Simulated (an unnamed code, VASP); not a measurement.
# PrBi in two plane-wave programs, part 2 of 2

One calculation is typed for both programs; each brings its own data sets and cutoff. How far apart do they land?

VASP 6.6.1 and the unnamed code.

So far: The structure; VASP: relaxation of cell and atoms, PBEsol.

The database entry behind the starting cell differs from later determinations by our own check (0.1 to 0.3 % short, probably kX units), so it need not match the best structure at ambient conditions.

In doubt: a part-filled 4f shell, where there is one, can sit in one of many states, so energies may not be the lowest and differences between runs may mislead; derivatives with an open 4f shell can jump between states, which bears on forces and vibrations.

## (3) the unnamed code: relaxation of cell and atoms, PBEsol

Level of this step: the unnamed code beside VASP: Kohn-Sham DFT, plane waves, PBEsol (unnamed code).

The unnamed code runs on its default PAW (the set named soft_2) files.

The same cell, functional, mesh and smearing now go to the unnamed code, which takes its cutoff from its data sets.

Input file input.yaml:

```yaml
crystal:
  lattice:
    - [0.0, 3.224, 3.224]
    - [3.224, 0.0, 3.224]
    - [3.224, 3.224, 0.0]
  atoms:
    - { symbol: Bi, position: [0.5, 0.5, 0.5] }
    - { symbol: Pr, position: [0.0, 0.0, 0.0], spin: 2.0 }
hamiltonian:
  xc: pbesol
  pseudopotentials: { kind: paw }
magnetization:
  spin_polarized: true
kpoints:
  mp_grid: { grid: [12, 12, 12] }
scf:
  occupations: { method: methfessel_paxton, width: 0.15 }
relax:
  f_tol: 0.01
  max_steps: 60
  cell: { stress_tol: 0.05 }
output:
  forces: true
  stress: true
  write_density: true
  write_potential: true
  elf: true
  volumetric_format: npy
```

Launch:

```
$ dft run input.yaml --threads 4 --pin off --max-ram 9216MiB --backend cpu --events-out ev --progress --plain --runs-dir out
```

Numbers of over 12 decimals in the logs are rounded to 6 here.

What it wrote:

```text
Warning: where an SCF of this run starts from atoms to list the orders of its open shells, Pr (site 1, from 0) starts with 2.02 μB on its 4f shell, in the place of the 2.00 μB that the deck gives it: an open f shell starts with all that it can hold by Hund's first rule. To start from spheres of the given moment, type scf.initial_density.shell_occupations: []
band count auto-derived: 23 (N_el = 28.0; filled up to band 14; 19 by the electrons, moments and atoms)
Engine: dft, aarch64-unknown-linux-gnu
Pseudopotentials: kind: paw
Pseudopotential: Bi, paw, valence charge 15, recommended cutoff 420 eV (normal), Bi.paw
Pseudopotential: Pr, paw, valence charge 13, recommended cutoff 420 eV (normal), Pr.paw
Functional definition: PBEsol
  exchange = pbesol_x
  correlation = pbesol_c
Crystal: 2 atoms, lattice volume = 67.022 Å³
Basis set: ecut = 420 eV, 1363 PW (Γ), exchange–correlation on 64×64×64 points (8 copies of the dense FFT grid, shifted against one another)
Bands: 23, of which v1, the nominal top of the filled ones, is band 14 counted from 1 (13 counted from 0)
Symmetry: 48 space group operations
Space group: Fm-3m (ITA 225), of the structure as read, at distance tolerance 4.1e-5 Å
Magnetic group: BNS 225.116 (UNI 1618), of the structure as read, at distance tolerance 4.1e-5 Å
k-points: 72 of 1728
Non-local potential: Bi, projectors of the file, l = 0: 2, l = 1: 2, l = 2: 2, l = 3: 2
Non-local potential: Pr, projectors of the file, l = 0: 3, l = 1: 2, l = 2: 2, l = 3: 3
PAW form: soft (Blöchl's): semilocal exchange-correlation on the pseudo side does not see the compensation charge
PAW frozen core: Bi, regenerated for the run's functional, and the local potential with it (the file was generated under x = pbe(κ = 0.804, μ = 0.219515), c = pbe(β = 0.066725))
PAW frozen core: Pr, regenerated for the run's functional, and the local potential with it (the file was generated under x = pbe(κ = 0.804, μ = 0.219515), c = pbe(β = 0.066725))
PAW one-centre angular grid: Bi, 590 points (default); XC on 64 Gauss nodes
PAW one-centre angular grid: Pr, 590 points (default); XC on 64 Gauss nodes
Initial density: superposition of atomic densities (chi_scale 0.1, normalization cell, long waves kept (reshape's long-wave potential 0.00 eV rms))
Starting moments: Σ|m| = 2 μB on 1 of 2 sites
Initial wavefunctions: pseudopotential atomic-orbital guess
Functional: x = pbesol(κ = 0.804, μ = 0.123457), c = pbesol(β = 0.046)
SCF iter   1: F=—  HF=-19085.197918 eV  |F-HF|=—  |Δ(HF+E_count)|=         —  Δρ=3.74e-2 (↑3.74e-2 ↓3.08e-2)  dr2=2.32e0  dr2_m=4.68e-1  M=2.075 μB ∫|m|=2.193 μB  β_m=0.30  ethr=3.10e-3  ⟨swp⟩=5.2  Hψ=13281  notcnv=0
Mixer restart at iter 1: flushing history
preconditioner: auto → Kerker (q_TF=auto, 2.359 Å⁻¹)  [metal: Δε(μ)=0.000 eV  Ē_g=14.828 eV  σ=0.150 eV  W_gap=0.00  n_scr=14 (ndim 8)  ℏωp=23.1 eV  f_vac=0.000  D(μ)=18.29/eV (n_scr^D=410)]
spin=Collinear: Kerker preconditioning applied to the charge; magnetization (m = ρ↑ − ρ↓) channel mixes plain (no charge-response kernel on spin).
SCF iter   2: F=—  HF=-19085.127813 eV  |F-HF|=—  |Δ(HF+E_count)|=   7.01e-2  Δρ=2.53e-2 (↑2.53e-2 ↓2.11e-2)  dr2=1.07e0  dr2_m=2.15e-1  M=2.046 μB ∫|m|=2.186 μB  β_m=0.58  ethr=3.10e-3  ⟨swp⟩=2.6  Hψ=6602  notcnv=0  defer=195
SCF iter   3: F=—  HF=-19085.132430 eV  |F-HF|=—  |Δ(HF+E_count)|=   4.62e-3  Δρ=7.91e-3 (↑7.91e-3 ↓3.23e-3)  dr2=5.58e-2  dr2_m=9.33e-3  M=2.022 μB ∫|m|=2.205 μB  β_m=0.79  ethr=3.10e-3  ⟨swp⟩=2.9  Hψ=7055  notcnv=0  defer=200
SCF iter   4: F=—  HF=-19085.170280 eV  |F-HF|=—  |Δ(HF+E_count)|=   3.79e-2  Δρ=3.58e-3 (↑3.58e-3 ↓1.16e-3)  dr2=5.25e-3  dr2_m=1.91e-3  M=2.021 μB ∫|m|=2.208 μB  β_m=0.89  ethr=1.99e-4  ⟨swp⟩=2.0  Hψ=7130  notcnv=0  defer=195
SCF iter   5: F=—  HF=-19085.175209 eV  |F-HF|=—  |Δ(HF+E_count)|=   4.93e-3  Δρ=5.84e-4 (↑5.84e-4 ↓3.77e-4)  dr2=7.91e-4  dr2_m=2.96e-5  M=2.026 μB ∫|m|=2.204 μB  β_m=0.85  ethr=1.88e-5  ⟨swp⟩=2.0  Hψ=5723  notcnv=0  defer=195
SCF iter   6: F=—  HF=-19086.028729 eV  |F-HF|=—  |Δ(HF+E_count)|=         —  Δρ=2.73e-2 (↑2.73e-2 ↓4.35e-4)  dr2=6.20e-2  dr2_m=1.16e-1  M=2.022 μB ∫|m|=2.201 μB  β_m=1.00  ethr=2.83e-6  ⟨swp⟩=3.0  Hψ=4651  notcnv=0  defer=195
Mixer restart at iter 6: flushing history
SCF iter   7: F=—  HF=-19085.166229 eV  |F-HF|=—  |Δ(HF+E_count)|=   8.62e-1  Δρ=2.17e-3 (↑2.17e-3 ↓6.23e-4)  dr2=1.96e-3  dr2_m=6.12e-4  M=2.025 μB ∫|m|=2.216 μB  β_m=0.85  ethr=1.79e-4  ⟨swp⟩=2.0  Hψ=6430  notcnv=0  defer=196
SCF iter   8: F=—  HF=-19085.166282 eV  |F-HF|=—  |Δ(HF+E_count)|=   5.32e-5  Δρ=6.92e-4 (↑6.92e-4 ↓2.39e-4)  dr2=3.36e-4  dr2_m=5.55e-5  M=2.021 μB ∫|m|=2.211 μB  β_m=0.75  ethr=6.98e-6  ⟨swp⟩=2.0  Hψ=6512  notcnv=0  defer=196
SCF iter   9: F=—  HF=-19085.166213 eV  |F-HF|=—  |Δ(HF+E_count)|=         —  Δρ=2.13e-4 (↑2.13e-4 ↓1.14e-4)  dr2=2.17e-5  dr2_m=2.03e-6  M=2.022 μB ∫|m|=2.213 μB  ethr=1.20e-6  ⟨swp⟩=2.0  Hψ=6495  notcnv=0  defer=194
Mixer restart at iter 9: flushing history
SCF iter  10: F=—  HF=-19085.177709 eV  |F-HF|=—  |Δ(HF+E_count)|=         —  Δρ=2.82e-4 (↑2.82e-4 ↓1.95e-4)  dr2=2.09e-4  dr2_m=5.89e-6  M=2.025 μB ∫|m|=2.202 μB  β_m=0.75  ethr=2.83e-6  ⟨swp⟩=5.0  Hψ=9782  notcnv=0  defer=166
[...]
Mixer restart at iter 13: flushing history
iteration 13: the input's own smearing fills from here on; a Gaussian of 0.15 eV has filled iterations ahead of it
SCF iter  14: F=—  HF=-19085.128134 eV  |F-HF|=—  |Δ(HF+E_count)|=   1.40e-4  S|Δr|=    0.00e0  Δρ=5.83e-4 (↑5.83e-4 ↓5.74e-5)  dr2=2.89e-4  dr2_m=4.41e-5  M=2.025 μB ∫|m|=2.211 μB  β_m=0.72  ethr=3.86e-8  ⟨swp⟩=2.0  Hψ=5392  notcnv=0  defer=166
SCF iter  15: F=—  HF=-19085.128150 eV  |F-HF|=—  |Δ(HF+E_count)|=   1.57e-5  S|Δr|=    0.00e0  Δρ=6.31e-4 (↑6.31e-4 ↓5.03e-5)  dr2=3.33e-4  dr2_m=5.41e-5  M=2.021 μB ∫|m|=2.204 μB  β_m=0.54  ethr=3.86e-8  ⟨swp⟩=2.8  Hψ=6190  notcnv=0  defer=166
SCF iter  16: F=—  HF=-19085.128108 eV  |F-HF|=—  |Δ(HF+E_count)|=   4.20e-5  S|Δr|=    0.00e0  Δρ=2.87e-5 (↑2.87e-5 ↓8.57e-6)  dr2=7.25e-7  dr2_m=1.55e-7  M=2.024 μB ∫|m|=2.208 μB  β_m=0.77  ethr=3.86e-8  ⟨swp⟩=2.0  Hψ=5397  notcnv=0  defer=166
SCF iter  17: F=-19085.128108 eV  HF=-19085.128108 eV  |F-HF|=2.46e-8  |Δ(HF+E_count)|=   2.70e-7  S|Δr|=    0.00e0  Δρ=5.50e-6 (↑5.50e-6 ↓1.68e-6)  dr2=4.24e-8  dr2_m=3.25e-9  M=2.024 μB ∫|m|=2.209 μB  ethr=3.57e-10  ⟨swp⟩=7.0  Hψ=20078  notcnv=0
SCF 1 converged in 17 iterations: F = -19085.128108 eV  dr2 = 4.24e-8
  greatest PAW one-centre occupation: 0.989 electrons in one spin orbital (limit 2), on the Pr atom at site 1 (counted from 0), in its partial waves of l = 0
relax step   1: F+E_penalty+E_count = -19085.12810835 eV  Δ(F+E_penalty+E_count) = +0.000e0 eV  max|allowed force component| = 3.057e-29 eV/Å  Δτ_max = 0.0000 Å  P = -0.520 GPa  Ω = 67.022 Å³  (17 SCF iters, dr2 threshold 1.00e-7 eV, accepted)
[...]
relax step   2: F+E_penalty+E_count = -19085.12937454 eV  Δ(F+E_penalty+E_count) = -1.266e-3 eV  max|allowed force component| = 2.327e-29 eV/Å  Δτ_max = 0.0000 Å  P = +0.219 GPa  Ω = 65.987 Å³  energy of the carried Pulay correction = +2.605e-4 eV  (6 SCF iters, dr2 threshold 2.00e-7 eV, accepted)
[...]
relax step   3: F+E_penalty+E_count = -19085.12949999 eV  Δ(F+E_penalty+E_count) = -1.255e-4 eV  max|allowed force component| = 7.810e-29 eV/Å  Δτ_max = 0.0000 Å  P = -0.005 GPa  Ω = 66.290 Å³  energy of the carried Pulay correction = +1.837e-4 eV  (5 SCF iters, dr2 threshold 1.20e-7 eV, accepted)
[...]
relax step   4: F+E_penalty+E_count = -19085.12931307 eV  Δ(F+E_penalty+E_count) = +1.869e-4 eV  max|allowed force component| = 2.850e-28 eV/Å  Δτ_max = 0.0000 Å  P = -0.006 GPa  Ω = 66.290 Å³  stress off target by 5.57e-3 GPa  SCF on the basis re-selected at this cell (its energy is not comparable with the rows above)  (8 SCF iters)
basis re-selected at this cell: Δ(F+E_penalty+E_count) = +1.869e-4 eV, ΔP = -0.001 GPa vs the last step (what re-selecting the basis moved, of the pressure what is left beyond the Pulay correction that the steps carried, after the strain that the cell walked since its last selection, with what the two solves' SCF thresholds leave and, on support functions, any second-order correction that the steps lacked; it is no m [...]
SCF converged after 8 iterations
Stability not checked: this state was not tested for a lower state beside it, because cold or Methfessel-Paxton smearing, or corrected tetrahedra, fill the levels in a way that the test cannot read (fill_not_monotonic; see scf.lower_state_search)
Magnetization: 2.0202 μB (15.0101 up, 12.9899 down)
Absolute magnetization: 2.2032 μB (∫|ρ↑−ρ↓|, with the PAW one-centre terms)
Spin contamination: 0.0404 ħ² per cell (⟨S²⟩ above its minimum at these occupations)
Per-site moments (μB) at R_I (Å): [(-0.072229, 1.325044), (2.046664, 1.325044)]
Free energy (F): -19085.129313 eV
Harris-Foulkes:  -19085.129313 eV  (|F-HF|=0.00e0)
Internal energy: -19085.108859 eV  (E = F + TS)
E sigma→0 (E₀):  -19085.124200 eV
Entropy (-TS):   -0.020454 eV (-10.227 meV/atom)
Fermi energy:    10.968113 eV
Step filling:    the computed levels leave a gap of 0.0010 eV = 0.0 smearing widths at the electron count; against every level under it full and every level over it empty, smearing changes F+E_penalty+E_count by -2.196 meV and its σ→0 estimate by +2.917 meV
--- Per-component energies (eV) ---
  E_band       = -114.920322
  E_kinetic    = 646.894202
  E_local      = -2137.942841  (includes V_loc(G=0)·N_el)
  E_nonlocal   = 626.455024
  E_hartree    = 714.711322
  E_xc         = -371.176541
  E_vxc        = -387.735216  (∫ρ·V_xc dr)
  E_paw        = -16063.692820  (= ΣΔE_a)
  E_vpaw       = -292.013694  (= ΣTr[D̂ρ^β])
  E_aug_tail   = -0.000476  (compensation charges beyond the density's cutoff)
  E_ewald      = -2500.741967
  E_core_change = 0.385238  (= ΣΔE_core)
  E_smearing   = -0.020454  (= −TS)
  E_closure    = 0.000000  (closes the sum)
  Σ components = -19085.129313   (vs F -19085.129313, Δ=0.00e0)
--- Forces (eV/Å), atoms counted from 1 ---
  atom   1  Bi    -0.00000000     0.00000000     0.00000000
  atom   2  Pr    -0.00000000     0.00000000     0.00000000
  max |Σ_I F_I| component: 5.74e-28 eV/Å
--- Stress (GPa, compression-positive) ---
       -0.005566      -0.000000      -0.000000
       -0.000000      -0.005566      -0.000000
       -0.000000      -0.000000      -0.005566
  P = ⅓ Tr σ = -0.0056 GPa (-0.056 kbar)
--- Band table (eV; the first three rows and the last of 144) ---
  k-point 0 ↑: bands = [... 10 lower, 10.6746, 10.6746, 10.6746, 10.9752, 10.9752, 10.9752, 11.4077, 12.2526, ... 5 higher]
  k-point 1 ↑: bands = [... 10 lower, 10.4468, 10.5978, 10.5978, 10.9637, 10.9637, 10.9756, 11.3949, 11.9062, ... 5 higher]
  k-point 2 ↑: bands = [... 10 lower, 9.7514, 10.3542, 10.3542, 10.9371, 10.9371, 10.9768, 11.3450, 11.6049, ... 5 higher]
  k-point 71 ↓: bands = [... 10 lower, 9.1977, 9.4674, 9.4674, 12.1929, 12.1929, 12.3341, 12.4011, 12.6284, ... 5 higher]
--- Relaxed structure (3 steps of the walk, 3 accepted, 1 SCFs on fresh bases) ---
  F+E_penalty+E_count = -19085.12931307 eV   max|allowed force component| = 2.850e-28 eV/Å   (the final SCF, on the basis selected at the relaxed cell)
  cell:  # Å, volume = 66.2902 Å³
    - [0, 3.212229, 3.212229]
    - [3.212229, 0, 3.212229]
    - [3.212229, 3.212229, 0]
  atoms:
    - { symbol: Bi, position: [0.500000, 0.500000, 0.500000] }
    - { symbol: Pr, position: [0, 0, 0] }
```

Wall time 16 s (4 threads of Arm Neoverse V1, shared host); peak memory 0.5 GiB; 59 s of CPU time.

## (4) Side by side

Known differences besides the PAW data sets themselves: both relaxations stop at a tolerance, which leaves soft axes loose, and VASP keeps its plane-wave basis; the cutoff is 420 eV in the unnamed code and 450 eV in VASP; the unnamed code makes its cores anew for this functional, VASP keeps those of its PBE data sets; VASP leaves aspherical gradient terms in its spheres out (LASPH is not set), the unnamed code keeps them; the unnamed code adds a Pulay correction to the stress that steers its cell, VASP none; site moments are counted in spheres of each program's own size. Total energies have different zeros and are not compared.

The two programs side by side:

| quantity | unnamed code | VASP | difference |
| --- | --- | --- | --- |
| volume (Å³) | 66.29 | 66.03 | +0.40 % |
| edge a after relaxation, in the typed setting (Å) | 4.543 | 4.537 | +0.13 % |
| total moment (μB) | 2.02 | 2.01 | +0.01 |
| moment on Pr2 (μB) | 2.05 | 1.94 | +0.11 |
| moment on Bi1 (μB) | -0.07 | -0.07 | 0.00 |

The walks stopped with -0.01 GPa left in the unnamed code and -0.01 GPa in VASP; each walk ends within a tolerance, so the volume difference is uncertain by about these residues over the bulk modulus, most in soft cells.

## (5) What came out

```yaml
difference_in_volume_relaxation_of_cell_and_atoms_pbesol: 0.40 %
```

In words: The difference in volume is 0.40 % (relaxation of cell and atoms, PBEsol), within the 1.2 % picked in this series as the mark of a large difference, as far as the stopping tolerances let one tell. Differences of this kind measure data sets and numerical settings, not the functional's error against experiment.

[Lines on the potential files, build, host, timing and source positions are cut from VASP's logs without a mark.]

[Logs are printed without paths, hosts, clocks, repeated set-up lines and the standing remarks that a program may print on its own settings, such as how far it seeks lower states.]

[Hosts, paths, dates, database ids (printed as entryN), source tags and the programs' standing remarks are cut or masked in the printed files.]
